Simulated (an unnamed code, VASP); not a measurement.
# Cross-check of HfS3 between VASP and the unnamed code

Wanted: the spread between two codes on one cell, functional and k mesh. The two relaxations start from unlike cells of this crystal (the structure described is the unnamed code's start), so only their ends are compared.

Calculated with the unnamed code; plane waves, with VASP 6.6.1 beside it; PBEsol with D3(BJ).

## (1) The structure

Symmetry: P2_1/m, No. 11, monoclinic system. Conventional cell: a = 5.134 Å, b = 3.599 Å, c = 9.169 Å, α = 90.00°, β = 97.56°, γ = 90.00°. Hf has 8 S at 2.58 to 2.72 Å nearest. Nearest to S lie 1 S at 2.07 Å and 2 Hf at 2.59 Å. Nearest to S lie 4 Hf at 2.58 to 2.72 Å. S has 1 S at 2.07 Å and 2 Hf at 2.59 Å nearest. Farther neighbours and most contacts between anions are not listed.

## (2) VASP: relaxation of cell and atoms, PBEsol with D3(BJ)

The relaxed volume is the usual yardstick between codes: in a stiff, nearly cubic crystal its relative difference is about their pressure difference at one cell divided by the bulk modulus.

Lines of VASP's logs that name or quote its potential files are left out.

INCAR reads:

```
SYSTEM = HfS3
PREC = Accurate
ENCUT = 500
EDIFF = 1E-07
NELM = 120
ISMEAR = 0
SIGMA = 0.02
LREAL = .FALSE.
ALGO = Normal
GGA = PS
IVDW = 12
NBANDS = 36
LASPH = .TRUE.
LORBIT = 11
LWAVE = .FALSE.
LCHARG = .FALSE.
ISIF = 3
IBRION = 2
NSW = 80
EDIFFG = -0.005
GGA_COMPAT = .FALSE.
NELMIN = 4
EFERMI = MIDGAP
KPAR = 2
```

POSCAR reads:

```
HfS3
1.0
    4.9575271998      0.0000000000      0.0217884396
    0.0000000000      3.5307150364      0.0000000000
   -1.1262278923      0.0000000000      8.5798517359
Hf S
2 6
Direct
    0.2847911092      0.7500000000      0.6594463251
    0.7152086960      0.2500000000      0.3405536749
    0.8807115128      0.7500000000      0.1592890388
    0.1192882925      0.2500000000      0.8407109612
    0.2373397500      0.2500000000      0.4437630165
    0.7626600552      0.7500000000      0.5562369835
    0.5383455232      0.2500000000      0.8345516558
    0.4616544768      0.7500000000      0.1654483442
```

KPOINTS reads:

```
Automatic mesh
0
Gamma
6 6 4
0 0 0
```

Potentials, in the order of the species: Hf_pv and S (PBE family, release 64).

Launch:

```console
> mpirun -np 2 vasp_std
```

Numbers of over 12 decimals in the logs are rounded to 6 here.

The log of the run:

```text
[banner, memory and clock lines left out]
running    2 mpi-ranks, on    1 nodes
 distrk:  each k-point on    1 cores,    2 groups
 distr:  one band on    1 cores,    1 groups

 POSCAR found type information on POSCAR HfS
 POSCAR found :  2 types and       8 ions
|                                                                             |
|               ----> ADVICE to this user running VASP <----                  |
|                                                                             |
|     You enforced a specific xc type in the INCAR file but a different       |
|     [... a line on the potential file left out ...]
|     I HOPE YOU KNOW WHAT YOU ARE DOING!                                     |
|                                                                             |

 LDA part: xc-table for (Slater+PW92), standard interpolation
 POSCAR, INCAR and KPOINTS ok, starting setup
 FFT: planning ... GRIDC
 FFT: planning ... GRID_SOFT
 FFT: planning ... GRID
 WAVECAR not read
 entering main loop
       N       E                     dE             d eps       ncg     rms          rms(c)
DAV:   1     0.304948336281E+03    0.30495E+03   -0.27233E+04  4040   0.138E+03
DAV:   2    -0.353842894574E+02   -0.34033E+03   -0.33079E+03  4988   0.306E+02
DAV:   3    -0.594120748346E+02   -0.24028E+02   -0.23782E+02  5036   0.683E+01
DAV:   4    -0.599463998313E+02   -0.53432E+00   -0.53262E+00  5288   0.116E+01
DAV:   5    -0.599585147597E+02   -0.12115E-01   -0.12104E-01  5184   0.166E+00    0.746E+01
DAV:   6    -0.575745797214E+02    0.23839E+01   -0.60640E+00  4764   0.938E+00    0.497E+01
DAV:   7    -0.574756625548E+02    0.98917E-01   -0.34104E+00  5264   0.821E+00    0.430E+00
DAV:   8    -0.573493984751E+02    0.12626E+00   -0.96769E-01  4740   0.435E+00    0.261E+00
DAV:   9    -0.573528857940E+02   -0.34873E-02   -0.96388E-02  5208   0.123E+00    0.107E+00
DAV:  10    -0.573516408080E+02    0.12450E-02   -0.13180E-02  4960   0.464E-01    0.899E-01
DAV:  11    -0.573512077616E+02    0.43305E-03   -0.24370E-03  4960   0.215E-01    0.954E-02
DAV:  12    -0.573511766681E+02    0.31093E-04   -0.19283E-04  5284   0.699E-02    0.826E-02
DAV:  13    -0.573511760781E+02    0.59002E-06   -0.33200E-05  5120   0.230E-02    0.633E-02
DAV:  14    -0.573511762764E+02   -0.19824E-06   -0.22000E-05  5044   0.169E-02    0.468E-02
DAV:  15    -0.573511746533E+02    0.16231E-05   -0.34237E-06  4856   0.797E-03    0.455E-03
DAV:  16    -0.573511746800E+02   -0.26715E-07   -0.22802E-07  3528   0.238E-03
   1 F= -.60031392E+02 E0= -.60031392E+02  d E =-.600314E+02
[...]
2 F= -.60031399E+02 E0= -.60031399E+02  d E =-.696186E-05
[...]
3 F= -.60031403E+02 E0= -.60031403E+02  d E =-.103043E-04
 curvature:  -1.23 expect dE=-0.159E-04 dE for cont linesearch -0.405E-07
 trial: gam= 1.62654 g(F)=  0.510E-05 g(S)=  0.783E-05 ort =-0.522E-06 (trialstep = 0.323E+00)
 search vector abs. value=  0.331E-04
 bond charge predicted
       N       E                     dE             d eps       ncg     rms          rms(c)
DAV:   1    -0.573497015183E+02    0.17836E-04   -0.20979E-04  4200   0.648E-02    0.123E-02
DAV:   2    -0.573497023750E+02   -0.85662E-06   -0.12924E-05  4696   0.171E-02    0.781E-03
DAV:   3    -0.573497022825E+02    0.92477E-07   -0.23787E-07  4024   0.290E-03    0.460E-03
DAV:   4    -0.573497022133E+02    0.69158E-07   -0.14856E-07  2536   0.188E-03
   4 F= -.60031406E+02 E0= -.60031406E+02  d E =-.318672E-05
 trial-energy change:   -0.000003  1 .order   -0.000003   -0.000004   -0.000003
 step:   1.2095(harm=  1.2095)  dis= 0.00074  next Energy=   -60.031410 (dE=-0.730E-05)
 reached required accuracy - stopping structural energy minimisation
```

OUTCAR, selected parts (step 2):

```text
ion  position               nearest neighbor table
   1  0.285  0.750  0.659-   7 2.55   7 2.55   5 2.56   5 2.56   4 2.56   4 2.56   6 2.63   6 2.63

  LATTYP: Found a simple monoclinic cell.
 ALAT       =     4.9575750799
 B/A-ratio  =     0.7121858932
 C/A-ratio  =     1.7455011057
 COS(beta)  =    -0.1257889506

 Subroutine GETGRP returns: Found  4 space group operations
 (whereof  2 operations were pure point group operations)

The static configuration has the point symmetry S_2 .
 The point group associated with its full space group is C_2h.

 Found     56 irreducible k-points:

   k-points           NKPTS =     56   k-points in BZ     NKDIM =     56   number of bands    NBANDS=     36

   dimension x,y,z NGX =    36 NGY =   28 NGZ =   64
   dimension x,y,z NGXF=    72 NGYF=   56 NGZF=  128

   ENCUT  =  500.0 eV  36.75 Ry    6.06 a.u.   9.04  6.44 15.78*2*pi/ulx,y,z

   NELECT =      56.0000    total number of electrons

 k-points in reciprocal lattice and weights: Automatic mesh
   0.00000000  0.00000000  0.00000000       0.007
   0.16666667  0.00000000 -0.00000000       0.014
   0.33333333  0.00000000  0.00000000       0.014
   0.50000000  0.00000000 -0.00000000       0.007
   0.00000000  0.16666667  0.00000000       0.014
   0.16666667  0.16666667 -0.00000000       0.028
   0.33333333  0.16666667  0.00000000       0.028
   0.50000000  0.16666667 -0.00000000       0.014
   0.00000000  0.33333333  0.00000000       0.014
[...]
0.33333333  0.50000000  0.50000000       0.014
   0.50000000  0.50000000  0.50000000       0.007

 Edisp (eV)   -2.68168

 average (electrostatic) potential at core
       1 -36.6501       2 -36.6501       3 -86.4904       4 -86.4904       5 -85.6517
       6 -85.6517       7 -86.5181       8 -86.5181

 E-fermi :   5.4740

 k-point     1 :       0.0000    0.0000    0.0000
  band No.  band energies     occupation
    ...
     24       4.3605      2.00000
     25       4.4870      2.00000
     26       4.6478      2.00000
     27       4.8865      2.00000
     28       4.9852      2.00000
     29       5.8953      0.00000
     30       6.7114      0.00000
     31       8.8077      0.00000
     32       8.9596      0.00000
     33       9.3646      0.00000
    ...

 k-point     2 :       0.1667    0.0000   -0.0000
  band No.  band energies     occupation
    ...
     24       4.1009      2.00000
     25       4.5828      2.00000
     26       4.6545      2.00000
     27       4.7304      2.00000
     28       5.0734      2.00000
     29       6.0373      0.00000
     30       6.7264      0.00000
     31       8.3302      0.00000
     32       8.8914      0.00000
     33       8.9512      0.00000
    ...

 k-point     3 :       0.3333    0.0000    0.0000
  band No.  band energies     occupation
    ...
     24       3.5469      2.00000
     25       4.4851      2.00000
     26       4.6627      2.00000
     27       4.8644      2.00000
     28       4.9650      2.00000
     29       6.3728      0.00000
     30       6.7127      0.00000
     31       6.9267      0.00000
     32       7.2938      0.00000
     33       8.1262      0.00000
    ...

 Edisp (eV)   -2.68170

  Total       0.00542     0.02566     0.00500     0.00000     0.00000     0.00185
  in kB       0.05786     0.27372     0.05337     0.00000     0.00000     0.01976
  external pressure =        0.13 kB  Pullay stress =        0.00 kB

  energy-cutoff  :      500.00
  volume of cell :      150.18
      direct lattice vectors                 reciprocal lattice vectors
     4.956906491  0.000000000  0.022284279     0.201619834  0.000000000  0.026446170
     0.000000000  3.529758781  0.000000000     0.000000000  0.283305478  0.000000000
    -1.125222599  0.000000000  8.578451624    -0.000523749  0.000000000  0.116502454

 POSITION                                       TOTAL-FORCE (eV/Angst)
 -----------------------------------------------------------------------------------
      0.66946      2.64732      5.66352        -0.001712      0.000000      0.002151
      3.16222      0.88244      2.93722         0.001712     -0.000000     -0.002151
      4.18694      2.64732      1.38534        -0.000052     -0.000000     -0.004288
     -0.35526      0.88244      7.21540         0.000052     -0.000000      0.004288
      0.67725      0.88244      3.81163        -0.000036     -0.000000     -0.000381
      3.15443      2.64732      4.78911         0.000036     -0.000000      0.000381
      1.72946      0.88244      7.17147        -0.003744     -0.000000      0.001822
      2.10223      2.64732      1.42926         0.003744     -0.000000     -0.001822
 -----------------------------------------------------------------------------------
    total drift:                                0.001220     -0.000000      0.000066

  FREE ENERGIE OF THE ION-ELECTRON SYSTEM (eV)
  ---------------------------------------------------
  free  energy   TOTEN  =       -60.0314059352 eV

  energy  without entropy=      -60.0314059352  energy(sigma->0) =      -60.03140594

 reached required accuracy - stopping structural energy minimisation

 total charge
# of ion       s       p       d       tot
------------------------------------------
    1        0.294   6.514   1.619   8.427
    2        0.294   6.514   1.619   8.427
    3        1.364   2.311   0.000   3.675
    4        1.364   2.311   0.000   3.675
    5        1.318   2.454   0.000   3.772
    6        1.318   2.454   0.000   3.772
    7        1.362   2.319   0.000   3.682
    8        1.362   2.319   0.000   3.682
--------------------------------------------------
tot          8.675  27.198   3.237  39.110

[... 3 further parts left out ...]
```

CONTCAR:

```
HfS3
   1.00000000000000
     4.9569064914755794    0.0000000000000000    0.0222842791824561
     0.0000000000000000    3.5297587813266134    0.0000000000000000
    -1.1252225987463034    0.0000000000000000    8.5784516238092383
  Hf              S
     2     6
Direct
     0.2847554973035605    0.7500000000000000    0.6594629715970581
     0.7152443078964377    0.2500000000000000    0.3405370284029419
     0.8808073057686419    0.7500000000000000    0.1592025190377065
     0.1191924995313581    0.2500000000000000    0.8407974809622936
     0.2373500996810270    0.2500000000000000    0.4437092805459203
     0.7626497055189712    0.7500000000000000    0.5562907194540797
     0.5383508692258927    0.2500000000000000    0.8345882615451187
     0.4616491307741072    0.7500000000000000    0.1654117384548812
```

The run keeps the 4 symmetry operations of its start, so it cannot find a distortion of lower symmetry.

[end of part 1 of 2]

[Lines on the potential files, build, host, timing and source positions are cut from VASP's logs without a mark.]

[Logs are printed without paths, hosts, clocks, repeated set-up lines and the standing remarks that a program may print on its own settings, such as how far it seeks lower states.]

[Hosts, paths, dates, database ids (printed as entryN), source tags and the programs' standing remarks are cut or masked in the printed files.]

[VASP runs that did not converge can be left out without a line of their own.]
